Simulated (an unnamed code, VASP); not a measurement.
# Cross-check of Te2Mo between VASP and the unnamed code, part 3 of 3

Aim: how closely do two programs agree when they are given the same cell, functional and k mesh? The cell is taken from a series of runs on this material, whose earlier steps may have relaxed, scaled, displaced or heated it; both programs get it as it stands.

VASP 6.6.1 and the unnamed code.

So far: The starting structure; VASP: zone-centre phonons, LDA.

In doubt: the program warns that the response may not be converged on this k-mesh, which bears on the force constants and all frequencies.

## (3) the unnamed code: zone-centre phonons, LDA

Level of this step: the unnamed code beside VASP: Kohn-Sham DFT, plane waves, LDA (unnamed code).

The unnamed code runs on its PAW soft_1 files.

The same cell, functional (in two slightly different forms) and mesh now go to the unnamed code, which takes its cutoff from its data sets.

input.yaml

```yaml
crystal:
  lattice:
    - [3.4963706757, 0.0, 0.0]
    - [-1.7481853379, 3.0279458262, 0.0]
    - [0.0, 0.0, 14.4096952925]
  atoms:
    - { symbol: Mo, position: [0.3333333333, 0.6666666667, 0.25] }
    - { symbol: Mo, position: [0.6666666667, 0.3333333333, 0.75] }
    - { symbol: Te, position: [0.3333333333, 0.6666666667, 0.6256686833] }
    - { symbol: Te, position: [0.6666666667, 0.3333333333, 0.1256686833] }
    - { symbol: Te, position: [0.3333333333, 0.6666666667, 0.8743313167] }
    - { symbol: Te, position: [0.6666666667, 0.3333333333, 0.3743313167] }
kpoints:
  mp_grid: { grid: [9, 9, 2] }
hamiltonian:
  xc: lda
  pseudopotentials: { kind: paw, paw: { folder: soft_1 }, xc_functional: pbe }
scf:
  occupations: { method: fixed }
output:
  eigenvalues: true
phonons:
  method: dfpt
  dielectric: true
  rigid_motions: translations
```

The run is started by

```sh
dft run input.yaml --threads 8 --pin off --max-ram 16384MiB --backend cpu --events-out ev --progress --plain --runs-dir out
```

Numbers of over 12 decimals in the logs are rounded to 6 here.

Log:

```text
Engine: dft, aarch64-unknown-linux-gnu
Pseudopotentials: kind: paw
Pseudopotential: Mo, paw, valence charge 14, recommended cutoff 420 eV (normal), soft_1/Mo.paw
Pseudopotential: Te, paw, valence charge 16, recommended cutoff 420 eV (normal), soft_1/Te.paw
Functional definition: SPW92
  exchange = slater_x
  correlation = pw_c
Crystal: 6 atoms, lattice volume = 152.553 Å³
Basis set: ecut = 420 eV, 2971 PW (Γ), exchange–correlation on 48×48×200 points (8 copies of the dense FFT grid, shifted against one another)
Bands: 56, of which v1, the nominal top of the filled ones, is band 46 counted from 1 (45 counted from 0)
Symmetry: 24 space group operations
k-points: 50 of 162 (irreducible under 2 space group operations, time reversal used)
Non-local potential: Mo, projectors of the file, l = 0: 3, l = 1: 2, l = 2: 2, l = 3: 1
Non-local potential: Te, projectors of the file, l = 0: 2, l = 1: 2, l = 2: 2, l = 3: 1
PAW form: soft (Blöchl's): semilocal exchange-correlation on the pseudo side does not see the compensation charge
PAW frozen core: Mo, regenerated for the run's functional, and the local potential with it (the file was generated under x = pbe(κ = 0.804, μ = 0.219515), c = pbe(β = 0.066725))
PAW frozen core: Te, regenerated for the run's functional, and the local potential with it (the file was generated under x = pbe(κ = 0.804, μ = 0.219515), c = pbe(β = 0.066725))
PAW one-centre angular grid: Mo, 590 points (default); XC on 64 Gauss nodes
PAW one-centre angular grid: Te, 590 points (default); XC on 64 Gauss nodes
Initial density: superposition of atomic densities (chi_scale 0.1, normalization cell, long waves kept (reshape's long-wave potential 0.02 eV rms))
Initial wavefunctions: pseudopotential atomic-orbital guess
Functional: x = slater, c = lda
SCF iter   1: F=—  HF=-36998.248797 eV  |F-HF|=—  |Δ(HF+E_count)|=         —  Δρ=5.52e-2  dr2=6.61e0  ethr=3.10e-3  ⟨swp⟩=5.0  Hψ=9076  notcnv=0  defer=333
preconditioner: auto → Resta (q_TF=auto, 2.508 Å⁻¹)  ε∞=6.2  [insulator: Δε(μ)=0.958 eV  Ē_g=7.946 eV  n_scr=52 (ndim 8)  ℏωp=18.0 eV  f_vac=0.020  ε∞_Penn≈6.2]
SCF iter   2: F=—  HF=-36996.980180 eV  |F-HF|=—  |Δ(HF+E_count)|=    1.27e0  Δρ=2.10e-2  dr2=2.57e0  ethr=3.10e-3  ⟨swp⟩=3.0  Hψ=4937  notcnv=0  defer=360
SCF iter   3: F=—  HF=-36996.682044 eV  |F-HF|=—  |Δ(HF+E_count)|=   2.98e-1  Δρ=1.36e-2  dr2=4.10e-1  ethr=2.79e-3  ⟨swp⟩=2.0  Hψ=3065  notcnv=0  defer=329
SCF iter   4: F=—  HF=-36996.562332 eV  |F-HF|=—  |Δ(HF+E_count)|=   1.20e-1  Δρ=1.93e-3  dr2=9.12e-3  ethr=4.46e-4  ⟨swp⟩=2.2  Hψ=3796  notcnv=0  defer=381
SCF iter   5: F=—  HF=-36996.561297 eV  |F-HF|=—  |Δ(HF+E_count)|=   1.03e-3  Δρ=6.11e-4  dr2=1.01e-3  ethr=9.92e-6  ⟨swp⟩=2.1  Hψ=3823  notcnv=0  defer=398
SCF iter   6: F=—  HF=-36996.561204 eV  |F-HF|=—  |Δ(HF+E_count)|=   9.26e-5  Δρ=1.95e-4  dr2=1.17e-4  ethr=1.10e-6  ⟨swp⟩=2.0  Hψ=3606  notcnv=0  defer=398
SCF iter   7: F=—  HF=-36996.561202 eV  |F-HF|=—  |Δ(HF+E_count)|=   2.61e-6  Δρ=4.42e-5  dr2=3.79e-6  ethr=1.27e-7  ⟨swp⟩=2.5  Hψ=3419  notcnv=0  defer=280
SCF iter   8: F=—  HF=-36996.561203 eV  |F-HF|=—  |Δ(HF+E_count)|=   1.51e-6  Δρ=1.33e-5  dr2=2.99e-7  ethr=4.11e-9  ⟨swp⟩=2.9  Hψ=4741  notcnv=0  defer=139
SCF iter   9: F=—  HF=-36996.561203 eV  |F-HF|=—  |Δ(HF+E_count)|=   6.60e-8  Δρ=3.68e-6  dr2=1.55e-8  ethr=3.25e-10  ⟨swp⟩=2.1  Hψ=4656  notcnv=0  defer=139
SCF iter  10: F=—  HF=-36996.561203 eV  |F-HF|=—  |Δ(HF+E_count)|=  9.82e-10  Δρ=8.37e-7  dr2=1.46e-9  ethr=1.68e-11  ⟨swp⟩=2.0  Hψ=4860  notcnv=0  defer=139
SCF iter  11: F=-36996.561203 eV  HF=-36996.561203 eV  |F-HF|=1.46e-11  |Δ(HF+E_count)|=  2.98e-10  Δρ=1.68e-7  dr2=4.96e-11  ethr=1.00e-12  ⟨swp⟩=13.5  Hψ=18887  notcnv=0
SCF 1 converged in 11 iterations: F = -36996.561203 eV  dr2 = 4.96e-11
  greatest PAW one-centre occupation: 0.999 electrons in one spin orbital (limit 2), on the Te atom at site 4 (counted from 0), in its partial waves of l = 2
NSCF: frozen V_eff on 4 k-points
DFPT response loops at Γ: preconditioner auto → Resta (q_TF=auto, 2.508 Å⁻¹)  ε∞=8.0 (no band partly filled); β = 1.00, the filter's whole step (`scf.mixing.beta` (0.50) is not read by the response loops at its default; to damp them type it under 1.00, their step now; it binds the ground state too); Broyden in place of MSR1
── the response to a field inside a basis, on 14×14×4 k-points: an SCF that follows is theirs, and a resumed run solves both again ──
Bands: 47, of which v1, the nominal top of the filled ones, is band 46 counted from 1 (45 counted from 0)
k-points: 112 of 784 (irreducible under 8 space group operations)
Initial density: handed on by an earlier stage of this run
Initial wavefunctions: pseudopotential atomic-orbital guess (no wavefunctions were taken with the density)
Eigensolver: Dense (112 Hₖ)
SCF iter   1: F=—  HF=-36996.196247 eV  |F-HF|=—  |Δ(HF+E_count)|=         —  Δρ=3.58e-4  dr2=1.23e-4  ethr=1.00e-1
preconditioner: auto → Resta (q_TF=auto, 2.508 Å⁻¹)  ε∞=10.4  [insulator: Δε(μ)=0.892 eV  Ē_g=5.872 eV  n_scr=52 (ndim 8)  ℏωp=18.0 eV  f_vac=0.033  ε∞_Penn≈10.4]
SCF iter   2: F=—  HF=-36996.196235 eV  |F-HF|=—  |Δ(HF+E_count)|=   1.21e-5  Δρ=2.09e-4  dr2=5.24e-5  ethr=1.33e-7
SCF iter   3: F=—  HF=-36996.196230 eV  |F-HF|=—  |Δ(HF+E_count)|=   4.64e-6  Δρ=5.00e-5  dr2=5.21e-6  ethr=5.69e-8
SCF iter   4: F=—  HF=-36996.196229 eV  |F-HF|=—  |Δ(HF+E_count)|=   7.16e-7  Δρ=3.05e-5  dr2=4.62e-6  ethr=5.67e-9
SCF iter   5: F=—  HF=-36996.196229 eV  |F-HF|=—  |Δ(HF+E_count)|=   4.88e-7  Δρ=7.08e-6  dr2=1.00e-7  ethr=5.02e-9
SCF iter   6: F=-36996.196229 eV  HF=-36996.196229 eV  |F-HF|=4.48e-9  |Δ(HF+E_count)|=   2.44e-8  Δρ=1.79e-6  dr2=1.31e-8  ethr=1.09e-10
SCF 1 converged in 6 iterations: F = -36996.196229 eV  dr2 = 1.31e-8
DFPT response loops at Γ: preconditioner auto → Resta (q_TF=auto, 2.508 Å⁻¹)  ε∞=8.2 (no band partly filled); β = 1.00, the filter's whole step (`scf.mixing.beta` (0.50) is not read by the response loops at its default; to damp them type it under 1.00, their step now; it binds the ground state too); Broyden in place of MSR1
WARN: field response: ε∞ stands inside a basis, on 14×14×4 points; the force constants stand on the 9×9×2 k-mesh, whose period is 13.21 times the interband length at k = (0.1111, 0.1111, 0.0000), direct gap 1.860 eV, under 14: take them and everything formed from them as unconverged, and compare with a denser kpoints.mp_grid
SCF converged after 11 iterations
Free energy (F): -36996.561203 eV
Harris-Foulkes:  -36996.561203 eV  (|F-HF|=1.46e-11)
Internal energy: -36996.561203 eV  (E = F + TS)
E sigma→0 (E₀):  -36996.561203 eV
Fermi energy:    11.712678 eV
--- Per-component energies (eV) ---
  E_band       = -1198.103598
  E_kinetic    = 1544.012835
  E_local      = -9469.200478  (includes V_loc(G=0)·N_el)
  E_nonlocal   = 597.968432
  E_hartree    = 4453.366233
  E_xc         = -839.945457
  E_vxc        = -851.075329  (∫ρ·V_xc dr)
  E_paw        = -24279.254800  (= ΣΔE_a)
  E_vpaw       = -1926.542245  (= ΣTr[D̂ρ^β])
  E_aug_tail   = 0.000398  (compensation charges beyond the density's cutoff)
  E_ewald      = -9007.168565
  E_core_change = 3.660200  (= ΣΔE_core)
  E_smearing   = -0.000000  (= −TS)
  E_closure    = 0.000000  (closes the sum)
  Σ components = -36996.561203   (vs F -36996.561203, Δ=0.00e0)
--- Band table (eV; the first three rows and the last of 50) ---
  k-point 0: bands = [... 42 lower, 10.7923, 10.7923, 11.1492, 11.6906, 14.8337, 14.8337, 14.9174, 14.9174, ... 6 higher]
  k-point 1: bands = [... 42 lower, 10.7821, 10.7821, 11.5628, 11.5628, 14.8641, 14.8641, 14.8641, 14.8641, ... 6 higher]
  k-point 2: bands = [... 42 lower, 10.7422, 10.7938, 11.5269, 11.5496, 14.2711, 14.2729, 14.2856, 14.3918, ... 6 higher]
  k-point 49: bands = [... 42 lower, 10.4123, 10.4123, 11.2260, 11.2260, 12.9453, 12.9453, 13.4417, 13.4417, ... 6 higher]
--- Phonons (Γ-DFPT): 4 representative perturbations + reference, on 50 of 162 k-points (Σ response iterations 12) ---
  k mesh reduced under 2 symmetry operations, with k and −k counted as one. Each operation leaves every solved perturbation unchanged. A smaller set is not considered because the run solves the response to a homogeneous field
  ASR residual: 1.871e-4 → 0.000e0 eV/Å²; symmetrization residual: 2.703e-5 eV/Å²
  ASR residual per site (eV/Å²): 1.87e-4 1.87e-4 5.99e-5 5.99e-5 5.99e-5 5.99e-5
  Γ frequencies (cm⁻¹): 0.00 0.00 0.00 17.90 18.97 18.97 118.30 118.30 119.19 119.19 173.38 173.61 237.96 237.96 238.08 238.08 289.78 293.79
  ε∞ (high-frequency dielectric tensor):
       19.134526    -0.000000     0.000000
       -0.000000    19.134526     0.000000
        0.000000     0.000000     8.977534
  ε⁰ (static dielectric tensor: ions relaxed, cell fixed):
       20.873244    -0.000000    -0.000000
       -0.000000    20.873244     0.000000
       -0.000000     0.000000     9.216223
  ε⁰ − ε∞ (ionic part):
        1.738718    -0.000000    -0.000000
       -0.000000     1.738718     0.000000
       -0.000000     0.000000     0.238689
  softest optical mode at Γ: 17.90 cm⁻¹; the repairs (sum rule, projections) moved no ω² at Γ by more than (1.38 cm⁻¹)²
  Born effective charges Z* (e; rows j = field, columns β = displacement):
    site 0:
        -3.26220    0.00000   -0.00000
         0.00000   -3.26220    0.00000
        -0.00000    0.00000   -1.47192
    site 1:
        -3.26220    0.00000   -0.00000
         0.00000   -3.26220    0.00000
        -0.00000    0.00000   -1.47192
    site 2:
         1.63110   -0.00000    0.00000
        -0.00000    1.63110   -0.00000
         0.00000    0.00000    0.73596
    site 3:
         1.63110   -0.00000    0.00000
        -0.00000    1.63110   -0.00000
        -0.00000    0.00000    0.73596
    site 4:
         1.63110   -0.00000   -0.00000
        -0.00000    1.63110    0.00000
         0.00000   -0.00000    0.73596
    site 5:
[...]
Z* charge neutrality: 1.533e-2 e pre-enforcement
  solved inside a basis spanned on kpoints, on 14×14×4 k-points, its susceptibility summed on 16×16×4: ε∞ is read to err by 1.0e-1, Z* by 2.7e-2 e (field_mesh: kpoints solves on kpoints); Z* is corrected for what the basis lacks
  optical modes at Γ without the LO–TO term, one row a degenerate level:
      ω (cm⁻¹)  modes    IR ((D/Å)²/amu)
[...]
optical modes at Γ + LO–TO along q̂ = [1.0000, 0.0000, 0.0000]:
      ω (cm⁻¹)  modes    IR ((D/Å)²/amu)
[...]
optical modes at Γ + LO–TO along q̂ = [0.0000, 1.0000, 0.0000]:
      ω (cm⁻¹)  modes    IR ((D/Å)²/amu)
[...]
optical modes at Γ + LO–TO along q̂ = [0.0000, 0.0000, 1.0000]:
      ω (cm⁻¹)  modes    IR ((D/Å)²/amu)
[...]
118.30      2             0.0000
        119.19      2             0.0000
        173.38      1             0.0000
        173.61      1             0.0000
        237.96      2            14.0835
        238.08      2             0.0000
        293.61      1             1.4336
        293.79      1             0.0000
```

Wall time 2.8 min (8 threads of Arm Neoverse N1, shared host); peak memory 2.2 GiB.

Reading the cycles: dr2 is the Hartree energy of the density residual (eV), the measure of convergence; HF is the Harris–Foulkes estimate of the energy, which meets the free energy F at convergence.

## (4) Comparison

Known differences besides the potentials themselves: fixed occupations in the unnamed code, narrow Gaussian smearing in VASP; VASP's response is taken on the typed mesh, the unnamed code refines its own for the field response alone; the data sets hold 92 valence electrons in the unnamed code (on its PAW soft_1 files) and 52 in VASP; the cutoff is 420 eV in the unnamed code and 500 eV in VASP; VASP's log shows a relativistic correction to its local exchange, the unnamed code's none. Total energies have different zeros and are not compared.

Compared:

| quantity | unnamed code | VASP | difference |
| --- | --- | --- | --- |
| ε∞ xx | 19.13 | 19.23 | -0.51 % |
| ε∞ yy | 19.13 | 19.23 | -0.51 % |
| ε∞ zz | 8.98 | 9.10 | -1.32 % |
| Born charge of Mo1 (mean of the diagonal) (e) | -2.67 | -2.71 | +0.05 |
| Born charge of Te3 (mean of the diagonal) (e) | 1.33 | 1.36 | -0.02 |
| optical mode 1 (cm⁻¹) | 17.9 | 18.3 | -0.4 |
| optical mode 2 to 3 (cm⁻¹) | 19.0 | 19.3 | -0.4 |
| optical mode 4 to 5 (cm⁻¹) | 118.3 | 118.4 | -0.06 % |
| optical mode 6 to 7 (cm⁻¹) | 119.2 | 119.5 | -0.25 % |
| optical mode 8 (cm⁻¹) | 173.4 | 174.5 | -0.61 % |
| optical mode 9 (cm⁻¹) | 173.6 | 174.5 | -0.49 % |
| optical mode 10 to 13 (cm⁻¹) | 238.0 | 238.1 | -0.08 % |
| optical mode 14 (cm⁻¹) | 289.8 | 291.0 | -0.42 % |
| optical mode 15 (cm⁻¹) | 293.8 | 295.5 | -0.59 % |

Modes are paired by rising frequency, not by their patterns, so a pair may set unlike modes beside each other; they are those without the splitting of longitudinal modes.

## (5) Results

* r.m.s. difference of the optical zone-centre modes, each program's sorted by frequency (zone-centre phonons, LDA): 0.69 cm⁻¹
* difference in ε∞ zz (zone-centre phonons, LDA): -1.3 %

What this shows: The r.m.s. difference of the optical zone-centre modes, each program's sorted by frequency is 0.69 cm⁻¹ (zone-centre phonons, LDA). The data sets hold unlike numbers of valence electrons (92 in the unnamed code and 52 in VASP), so part of the differences may come from the potentials. Among the rows given in per cent, the largest difference of the zone-centre phonons, LDA pair is in ε∞ zz, -1.3 %. How closely two codes agree says nothing of how well the functional describes the real material.

[Lines on the potential files, build, host, timing and source positions are cut from VASP's logs without a mark.]

[Logs are printed without paths, hosts, clocks, repeated set-up lines and the standing remarks that a program may print on its own settings, such as how far it seeks lower states.]

[Hosts, paths, dates, database ids (printed as entryN), source tags and the programs' standing remarks are cut or masked in the printed files.]

[VASP runs that did not converge can be left out without a line of their own.]
